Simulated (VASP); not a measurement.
## TaS2: input slips in a relaxation and what they do

Some relaxations of TaS2 get a fault in the input on purpose. Which of them show, and how? The starting structure is a cell with measured lattice constants from the literature and the atomic positions of a computed structure of the Materials Project. The first relaxation on each setting starts from this cell expanded by 3 % in volume.

Calculated with VASP 6.6.1; Kohn-Sham DFT with plane waves and PAW; PBEsol.

### Step 1. Set-up

It takes space group P-3m1 (No. 164, trigonal). Conventional cell: a = 3.366 Å, b = 3.366 Å, c = 5.897 Å, α = 90.00°, β = 90.00°, γ = 120.00°. Nearest to Ta lie 6 S at 2.42 Å. Nearest to S lie 3 Ta at 2.42 Å. Farther neighbours and most contacts between anions are not listed.

### Step 2. Reference relaxation

This run starts from the cell of an earlier relaxation, which isn't shown; the restart sets up the plane waves anew.

The input, INCAR:

```
SYSTEM = TaS2
PREC = Accurate
ENCUT = 450
EDIFF = 1E-06
NELM = 100
ISMEAR = 1
SIGMA = 0.15
LREAL = .FALSE.
ALGO = Normal
GGA = PS
NBANDS = 17
LASPH = .TRUE.
LORBIT = 11
LWAVE = .FALSE.
LCHARG = .FALSE.
KPAR = 4
IBRION = 2
NSW = 50
ISIF = 3
EDIFFG = -0.006
```

The input, POSCAR:

```
TaS2
1.0
    3.3178647060      0.0000000000      0.0000000000
   -1.6589323531      2.8733551218      0.0000000000
    0.0000000000      0.0000000000      5.9346004438
Ta S
1 2
Direct
    0.0000000000      0.0000000000      0.0000000000
    0.3333333333      0.6666666667      0.2598565972
    0.6666666667      0.3333333333      0.7401434028
```

The input, KPOINTS:

```
Automatic mesh
0
Gamma
12 12 6
0 0 0
```

Potentials, in the order of the species: Ta_pv and S (PBE family, release 64).

The run is started by

```
mpirun -np 4 vasp_std
```

Output:

```text
[banner, memory and clock lines left out]
running    4 mpi-ranks, on    1 nodes
 distrk:  each k-point on    1 cores,    4 groups
 distr:  one band on    1 cores,    1 groups

 POSCAR found type information on POSCAR TaS
 POSCAR found :  2 types and       3 ions
|                                                                             |
|               ----> ADVICE to this user running VASP <----                  |
|                                                                             |
|     You enforced a specific xc type in the INCAR file but a different       |
|     [... a line on the potential file left out ...]
|     I HOPE YOU KNOW WHAT YOU ARE DOING!                                     |
|                                                                             |

 LDA part: xc-table for (Slater+PW92), standard interpolation
 POSCAR, INCAR and KPOINTS ok, starting setup
 FFT: planning ... GRIDC
 FFT: planning ... GRID_SOFT
 FFT: planning ... GRID
 WAVECAR not read
 entering main loop
       N       E                     dE             d eps       ncg     rms          rms(c)
DAV:   1     0.136536321565E+03    0.13654E+03   -0.10733E+04  3424   0.109E+03
DAV:   2    -0.203471468440E+02   -0.15688E+03   -0.15412E+03  4433   0.282E+02
DAV:   3    -0.259571274358E+02   -0.56100E+01   -0.55803E+01  4441   0.524E+01
DAV:   4    -0.260159062265E+02   -0.58779E-01   -0.58741E-01  4668   0.588E+00
DAV:   5    -0.260169094716E+02   -0.10032E-02   -0.10031E-02  4630   0.726E-01    0.200E+01
DAV:   6    -0.247216968535E+02    0.12952E+01   -0.56529E+00  4046   0.148E+01    0.104E+01
DAV:   7    -0.245974537414E+02    0.12424E+00   -0.80439E-01  3843   0.509E+00    0.425E+00
DAV:   8    -0.245794678969E+02    0.17986E-01   -0.15584E-01  4538   0.253E+00    0.978E-01
DAV:   9    -0.245768193607E+02    0.26485E-02   -0.70682E-03  4258   0.622E-01    0.446E-01
DAV:  10    -0.245764806925E+02    0.33867E-03   -0.34103E-03  3999   0.371E-01    0.848E-02
DAV:  11    -0.245764923872E+02   -0.11695E-04   -0.29062E-04  3913   0.105E-01    0.356E-02
DAV:  12    -0.245765041358E+02   -0.11749E-04   -0.36202E-05  4360   0.453E-02    0.132E-02
DAV:  13    -0.245765032067E+02    0.92909E-06   -0.12745E-05  4162   0.238E-02    0.377E-03
DAV:  14    -0.245765032857E+02   -0.78951E-07   -0.88667E-07  2192   0.690E-03
   1 F= -.24576503E+02 E0= -.24576458E+02  d E =-.245765E+02
 curvature:   0.00 expect dE= 0.000E+00 dE for cont linesearch  0.000E+00
 trial: gam= 0.00000 g(F)=  0.129E-07 g(S)=  0.719E-06 ort = 0.000E+00 (trialstep = 0.100E+01)
 search vector abs. value=  0.732E-06
 reached required accuracy - stopping structural energy minimisation
```

Elapsed: 7.4 s, on 4 MPI ranks of Intel Xeon 6975P-C (Granite Rapids), shared host; peak memory 0.82 GiB; 27 s of CPU time.

The logs omit lines about the potential files and the build; timing stands in the text.

Parts of OUTCAR (step 2):

```text
ion  position               nearest neighbor table
   1  0.000  0.000  0.000-   2 2.46   3 2.46   3 2.46   2 2.46   3 2.46   2 2.46
   2  0.333  0.667  0.260-   1 2.46   1 2.46   1 2.46
   3  0.667  0.333  0.740-   1 2.46   1 2.46   1 2.46

  LATTYP: Found a hexagonal cell.
 ALAT       =     3.3178647060
 C/A-ratio  =     1.7886806635

 Subroutine GETGRP returns: Found 12 space group operations
 (whereof 12 operations were pure point group operations)

The static configuration has the point symmetry D_3d.

 Found    100 irreducible k-points:

   k-points           NKPTS =    100   k-points in BZ     NKDIM =    100   number of bands    NBANDS=     17

   dimension x,y,z NGX =    24 NGY =   24 NGZ =   42
   dimension x,y,z NGXF=    48 NGYF=   48 NGZF=   84

   ENCUT  =  450.0 eV  33.07 Ry    5.75 a.u.   5.74  5.74 10.26*2*pi/ulx,y,z

   NELECT =      23.0000    total number of electrons

 k-points in reciprocal lattice and weights: Automatic mesh
   0.00000000  0.00000000  0.00000000       0.001
   0.08333333 -0.00000000  0.00000000       0.007
   0.16666667 -0.00000000  0.00000000       0.007
   0.25000000 -0.00000000  0.00000000       0.007
   0.33333333 -0.00000000  0.00000000       0.007
   0.41666667 -0.00000000  0.00000000       0.007
   0.50000000 -0.00000000  0.00000000       0.003
   0.08333333  0.08333333  0.00000000       0.007
   0.16666667  0.08333333  0.00000000       0.014
[...]
0.33333333  0.25000000  0.50000000       0.014
   0.33333333  0.33333333  0.50000000       0.002

 average (electrostatic) potential at core
       1 -37.6822       2 -86.2744       3 -86.2744

 E-fermi :   5.5826

 k-point     1 :       0.0000    0.0000    0.0000
  band No.  band energies     occupation
    ...
      8       1.8311      2.00000
      9       4.3108      2.00000
     10       5.0824      2.00003
     11       5.0824      2.00003
     12       5.5166      1.67058
     13       5.7990     -0.06025
     14       5.7990     -0.06025
     15       9.4607      0.00000
     16       9.4607      0.00000
     17      10.9879      0.00000

 k-point     2 :       0.0833   -0.0000    0.0000
  band No.  band energies     occupation
    ...
      8       1.8867      2.00000
      9       4.1855      2.00000
     10       4.4002      2.00000
     11       4.6172      2.00000
     12       5.5339      1.51855
     13       6.1312     -0.00000
     14       6.2653     -0.00000
     15       9.2609      0.00000
     16       9.4692      0.00000
     17      11.4454      0.00000

 k-point     3 :       0.1667   -0.0000    0.0000
  band No.  band energies     occupation
    ...
      8       2.0099      2.00000
      9       2.7978      2.00000
     10       4.0379      2.00000
     11       4.2962      2.00000
     12       5.3452      2.04773
     13       6.5200     -0.00000
     14       6.8416     -0.00000
     15       9.3280      0.00000
     16       9.5910      0.00000
     17      12.4335      0.00000

  Total       -0.0011760     -0.0011760      0.0064755      0.0000000      0.0000000     -0.0000000
  in kB       -0.0333039     -0.0333039      0.1833770      0.0000000      0.0000000     -0.0000000
  external PRESSURE =       0.0389230 kB  Pullay stress =       0.0000000 kB

  energy-cutoff  :      450.00
  volume of cell :       56.58
      direct lattice vectors                 reciprocal lattice vectors
     3.317864706  0.000000000  0.000000000     0.301398667  0.174012602  0.000000000
    -1.658932353  2.873355122  0.000000000     0.000000000  0.348025203  0.000000000
     0.000000000  0.000000000  5.934600444     0.000000000  0.000000000  0.168503341

 POSITION                                       TOTAL-FORCE (eV/Angst)
 -----------------------------------------------------------------------------------
      0.00000      0.00000      0.00000         0.000000      0.000000      0.000000
     -0.00000      1.91557      1.54215        -0.000000      0.000000      0.000366
      1.65893      0.95779      4.39246        -0.000000     -0.000000     -0.000366
 -----------------------------------------------------------------------------------
    total drift:                                0.000000     -0.000000      0.000000

  FREE ENERGIE OF THE ION-ELECTRON SYSTEM (eV)
  ---------------------------------------------------
  free  energy   TOTEN  =       -24.5765032857 eV

  energy  without entropy=      -24.5763663102  energy(sigma->0) =      -24.57645763

 reached required accuracy - stopping structural energy minimisation

 total charge
# of ion       s       p       d       tot
------------------------------------------
    1        0.308   6.224   2.311   8.843
    2        1.350   2.357   0.000   3.707
    3        1.350   2.357   0.000   3.707
--------------------------------------------------
tot          3.008  10.937   2.311  16.257

[... 3 further parts left out ...]
```

CONTCAR:

```
TaS2
   1.00000000000000
     3.3178647059999999    0.0000000000000000    0.0000000000000000
    -1.6589323531000000    2.8733551218000000    0.0000000000000000
     0.0000000000000000    0.0000000000000000    5.9346004438000000
  Ta              S
     1     2
Direct
     0.0000000000000000    0.0000000000000000    0.0000000000000000
     0.3333333332999970    0.6666666667000030    0.2598565971999989
     0.6666666667000030    0.3333333332999970    0.7401434028000011
```

This run has no spin polarisation. Its electron count is odd, so without a moment it is a metal by construction. The PAW data sets were made with PBE, which is usual practice but a small mismatch for other functionals. The run keeps the 12 symmetry operations of its start, so it cannot find a distortion of lower symmetry.

The reference relaxation ends at 18.859 Å³ an atom.

### Step 3. Relaxation with an ionic step far too long

A slip made on purpose: an ionic step far too long. Against step 2 the input has IBRION = 1 and POTIM = 2 (also changed: NELM and NSW).

Changes to INCAR since step 2:

```diff
@@ -4,3 +4,3 @@
 EDIFF = 1E-06
-NELM = 100
+NELM = 60
 ISMEAR = 1
@@ -16,5 +16,6 @@
 KPAR = 4
-IBRION = 2
-NSW = 50
+IBRION = 1
+NSW = 30
 ISIF = 3
 EDIFFG = -0.006
+POTIM = 2
```

The input, POSCAR:

```
TaS2
1.0
    3.3993291148      0.0000000000      0.0000000000
   -1.6996645575      2.9439053693      0.0000000000
    0.0000000000      0.0000000000      5.9558948868
Ta S
1 2
Direct
    0.0000000000      0.0000000000      0.0000000000
    0.3333333333      0.6666666667      0.2457178800
    0.6666666667      0.3333333333      0.7542821200
```

KPOINTS is that of step 2.

The run is started by

```
mpirun -np 4 vasp_std
```

Output:

```text
[banner, memory and clock lines left out]
running    4 mpi-ranks, on    1 nodes
[...]
[... a notice as in an earlier step ...]

 LDA part: xc-table for (Slater+PW92), standard interpolation
 POSCAR, INCAR and KPOINTS ok, starting setup
[...]
entering main loop
       N       E                     dE             d eps       ncg     rms          rms(c)
DAV:   1     0.136997988240E+03    0.13700E+03   -0.10742E+04  3400   0.109E+03
DAV:   2    -0.200554970745E+02   -0.15705E+03   -0.15437E+03  4357   0.280E+02
DAV:   3    -0.259634772712E+02   -0.59080E+01   -0.58580E+01  4604   0.531E+01
DAV:   4    -0.260291887341E+02   -0.65711E-01   -0.65676E-01  4515   0.609E+00
[...]
DAV:  11    -0.245083228906E+02   -0.12267E-04   -0.16461E-04  4046   0.791E-02    0.306E-02
DAV:  12    -0.245083381251E+02   -0.15234E-04   -0.22949E-05  4320   0.354E-02    0.138E-02
DAV:  13    -0.245083389047E+02   -0.77968E-06   -0.70149E-06  4200   0.173E-02
   1 F= -.24508339E+02 E0= -.24507965E+02  d E =-.245083E+02
[... from here on, the cycles between the ionic steps are left out ...]
   2 F= -.23927742E+02 E0= -.23927887E+02  d E =0.580596E+00
   3 F= -.24435514E+02 E0= -.24435853E+02  d E =-.507771E+00
   4 F= -.23155539E+02 E0= -.23155752E+02  d E =0.127997E+01
   5 F= -.24566696E+02 E0= -.24566685E+02  d E =-.141116E+01
   6 F= -.24542168E+02 E0= -.24541881E+02  d E =0.245284E-01
   7 F= -.24577679E+02 E0= -.24577654E+02  d E =-.355114E-01
   8 F= -.24577519E+02 E0= -.24577499E+02  d E =0.160286E-03
   9 F= -.24577679E+02 E0= -.24577650E+02  d E =-.160268E-03
  10 F= -.24577246E+02 E0= -.24577192E+02  d E =0.433512E-03
  11 F= -.24577807E+02 E0= -.24577773E+02  d E =-.561735E-03
  12 F= -.24577899E+02 E0= -.24577855E+02  d E =-.912828E-04
 BRION: g(F)=  0.242E-05 g(S)=  0.595E-05 retain N=  2 mean eig= 0.35
 eig:   0.354  0.354
 reached required accuracy - stopping structural energy minimisation
```

Elapsed: 57 s, on 4 MPI ranks; peak memory 0.9 GiB; 3.8 min of CPU time.

From OUTCAR (step 3):

```text
  Total        0.0063638      0.0063638      0.0033838     -0.0000000      0.0000000     -0.0000000
  in kB        0.1801283      0.1801283      0.0957780     -0.0000000      0.0000000     -0.0000000
  external PRESSURE =       0.1520115 kB  Pullay stress =       0.0000000 kB

 POSITION                                       TOTAL-FORCE (eV/Angst)
 -----------------------------------------------------------------------------------
      0.00000     -0.00000     -0.00000         0.000000      0.000000      0.000000
     -0.00000      1.91540      1.54221         0.000000     -0.000000      0.002504
      1.65878      0.95770      4.39630        -0.000000      0.000000     -0.002504
 -----------------------------------------------------------------------------------
    total drift:                               -0.000000      0.000000      0.000000

  FREE ENERGIE OF THE ION-ELECTRON SYSTEM (eV)
  ---------------------------------------------------
  free  energy   TOTEN  =       -24.5778986735 eV

  energy  without entropy=      -24.5777683024  energy(sigma->0) =      -24.57785522

[... 2 parts as in an earlier step ...]

[... 2 further parts left out ...]
[key lines of the parts left out:]
E-fermi :   5.5770
```

Logs of long relaxations may skip ionic steps without a mark.

With an ionic step far too long the cell ends at 18.868 Å³ an atom, +0.05 % from the reference.

### Step 4. Relaxation with a leftover external pressure of 100 kbar

A slip made on purpose: a leftover external pressure of 100 kbar. Against step 2 the input has PSTRESS = 100 (also changed: NELM).

Changes to INCAR since step 3:

```diff
@@ -16,6 +16,6 @@
 KPAR = 4
-IBRION = 1
-NSW = 30
+IBRION = 2
+NSW = 50
 ISIF = 3
 EDIFFG = -0.006
-POTIM = 2
+PSTRESS = 100
```

POSCAR is that of step 3.

KPOINTS is that of step 3.

The run is started by

```
mpirun -np 4 vasp_std
```

Output:

```text
[... set-up lines as in an earlier step ...]
 entering main loop
       N       E                     dE             d eps       ncg     rms          rms(c)
[... 13 cycles as in an earlier step ...]
   1 F= -.20788248E+02 E0= -.20787875E+02  d E =-.207882E+02
[... from here on, the cycles between the ionic steps are left out ...]
   2 F= -.20763198E+02 E0= -.20763091E+02  d E =0.250501E-01
   3 F= -.20974012E+02 E0= -.20973677E+02  d E =-.185764E+00
   4 F= -.21174480E+02 E0= -.21174789E+02  d E =-.200467E+00
   5 F= -.21176367E+02 E0= -.21176609E+02  d E =-.202354E+00
   6 F= -.21256566E+02 E0= -.21256886E+02  d E =-.801996E-01
   7 F= -.21353379E+02 E0= -.21353733E+02  d E =-.177012E+00
   8 F= -.21353740E+02 E0= -.21354052E+02  d E =-.177373E+00
   9 F= -.21354064E+02 E0= -.21354391E+02  d E =-.177697E+00
  10 F= -.21341374E+02 E0= -.21341684E+02  d E =0.126893E-01
  11 F= -.21355320E+02 E0= -.21355643E+02  d E =-.125629E-02
  12 F= -.21355620E+02 E0= -.21355940E+02  d E =-.299868E-03
  13 F= -.21355632E+02 E0= -.21355954E+02  d E =-.312272E-03
[...]
reached required accuracy - stopping structural energy minimisation
```

Elapsed: 57 s, on 4 MPI ranks; peak memory 0.88 GiB; 3.7 min of CPU time.

From OUTCAR (step 4):

```text
  Total        3.0307669      3.0307669      3.0332875     -0.0000000      0.0000000     -0.0000000
  in kB      100.0015283    100.0015283    100.0846955     -0.0000000      0.0000000     -0.0000000
  external PRESSURE =       0.0292507 kB  Pullay stress =     100.0000000 kB

 POSITION                                       TOTAL-FORCE (eV/Angst)
 -----------------------------------------------------------------------------------
      0.00000     -0.00000      0.00000         0.000000     -0.000000     -0.000000
     -0.00000      1.85949      1.56203        -0.000000      0.000000     -0.002343
      1.61036      0.92974      3.84325         0.000000     -0.000000      0.002343
 -----------------------------------------------------------------------------------
    total drift:                               -0.000000      0.000000     -0.000000

  FREE ENERGIE OF THE ION-ELECTRON SYSTEM (eV)
  ---------------------------------------------------
  free  energy   TOTEN  =       -24.3863526567 eV

  energy  without entropy=      -24.3873174520  energy(sigma->0) =      -24.38667426

[... 2 parts as in an earlier step ...]

[... 2 further parts left out ...]
[key lines of the parts left out:]
E-fermi :   7.3051
```

With a leftover external pressure of 100 kbar the cell ends at 16.186 Å³ an atom, -14.17 % from the reference, a by -2.9 % and c by -8.9 %.

### Step 5. Relaxation with only the volume free (ISIF = 7)

A slip made on purpose: only the volume free (ISIF = 7). Against step 2 the input has ISIF = 7 (also changed: NELM).

Changes to INCAR since step 4:

```diff
@@ -18,4 +18,3 @@
 NSW = 50
-ISIF = 3
+ISIF = 7
 EDIFFG = -0.006
-PSTRESS = 100
```

POSCAR is that of step 4.

KPOINTS is that of step 4.

The run is started by

```
mpirun -np 4 vasp_std
```

Output:

```text
[... set-up lines as in an earlier step ...]
 entering main loop
       N       E                     dE             d eps       ncg     rms          rms(c)
[... 13 cycles as in an earlier step ...]
   1 F= -.24508339E+02 E0= -.24507965E+02  d E =-.245083E+02
[... from here on, the cycles between the ionic steps are left out ...]
   2 F= -.24508091E+02 E0= -.24507709E+02  d E =0.247577E-03
   5 F= -.24508490E+02 E0= -.24508110E+02  d E =-.150996E-03
   9 F= -.24508628E+02 E0= -.24508251E+02  d E =-.935438E-06
  13 F= -.24508628E+02 E0= -.24508251E+02  d E =-.300574E-06
  17 F= -.24508628E+02 E0= -.24508251E+02  d E =-.550485E-06
  21 F= -.24508628E+02 E0= -.24508251E+02  d E =-.296097E-06
  25 F= -.24508627E+02 E0= -.24508249E+02  d E =0.118729E-05
  29 F= -.24508628E+02 E0= -.24508250E+02  d E =-.618677E-07
  33 F= -.24508628E+02 E0= -.24508251E+02  d E =0.115747E-06
  37 F= -.24508628E+02 E0= -.24508251E+02  d E =-.400506E-06
  41 F= -.24508628E+02 E0= -.24508251E+02  d E =0.425848E-08
  45 F= -.24508627E+02 E0= -.24508250E+02  d E =0.606920E-06
  49 F= -.24508628E+02 E0= -.24508251E+02  d E =-.499116E-06
  50 F= -.24508628E+02 E0= -.24508251E+02  d E =-.101286E-06
[...]
opt :   0.5297  next Energy=   -24.508628 (dE=-0.129E-06)
```

Run time: 91 s. Hardware: 4 MPI ranks; peak memory 0.89 GiB.

(Part 1 of 2 ends here.)

[Lines on the potential files, build, host, timing and source positions are cut from VASP's logs without a mark.]

[Logs are printed without paths, hosts, clocks, repeated set-up lines and the standing remarks that a program may print on its own settings, such as how far it seeks lower states.]

[Hosts, paths, dates, database ids (printed as entryN), source tags and the programs' standing remarks are cut or masked in the printed files.]
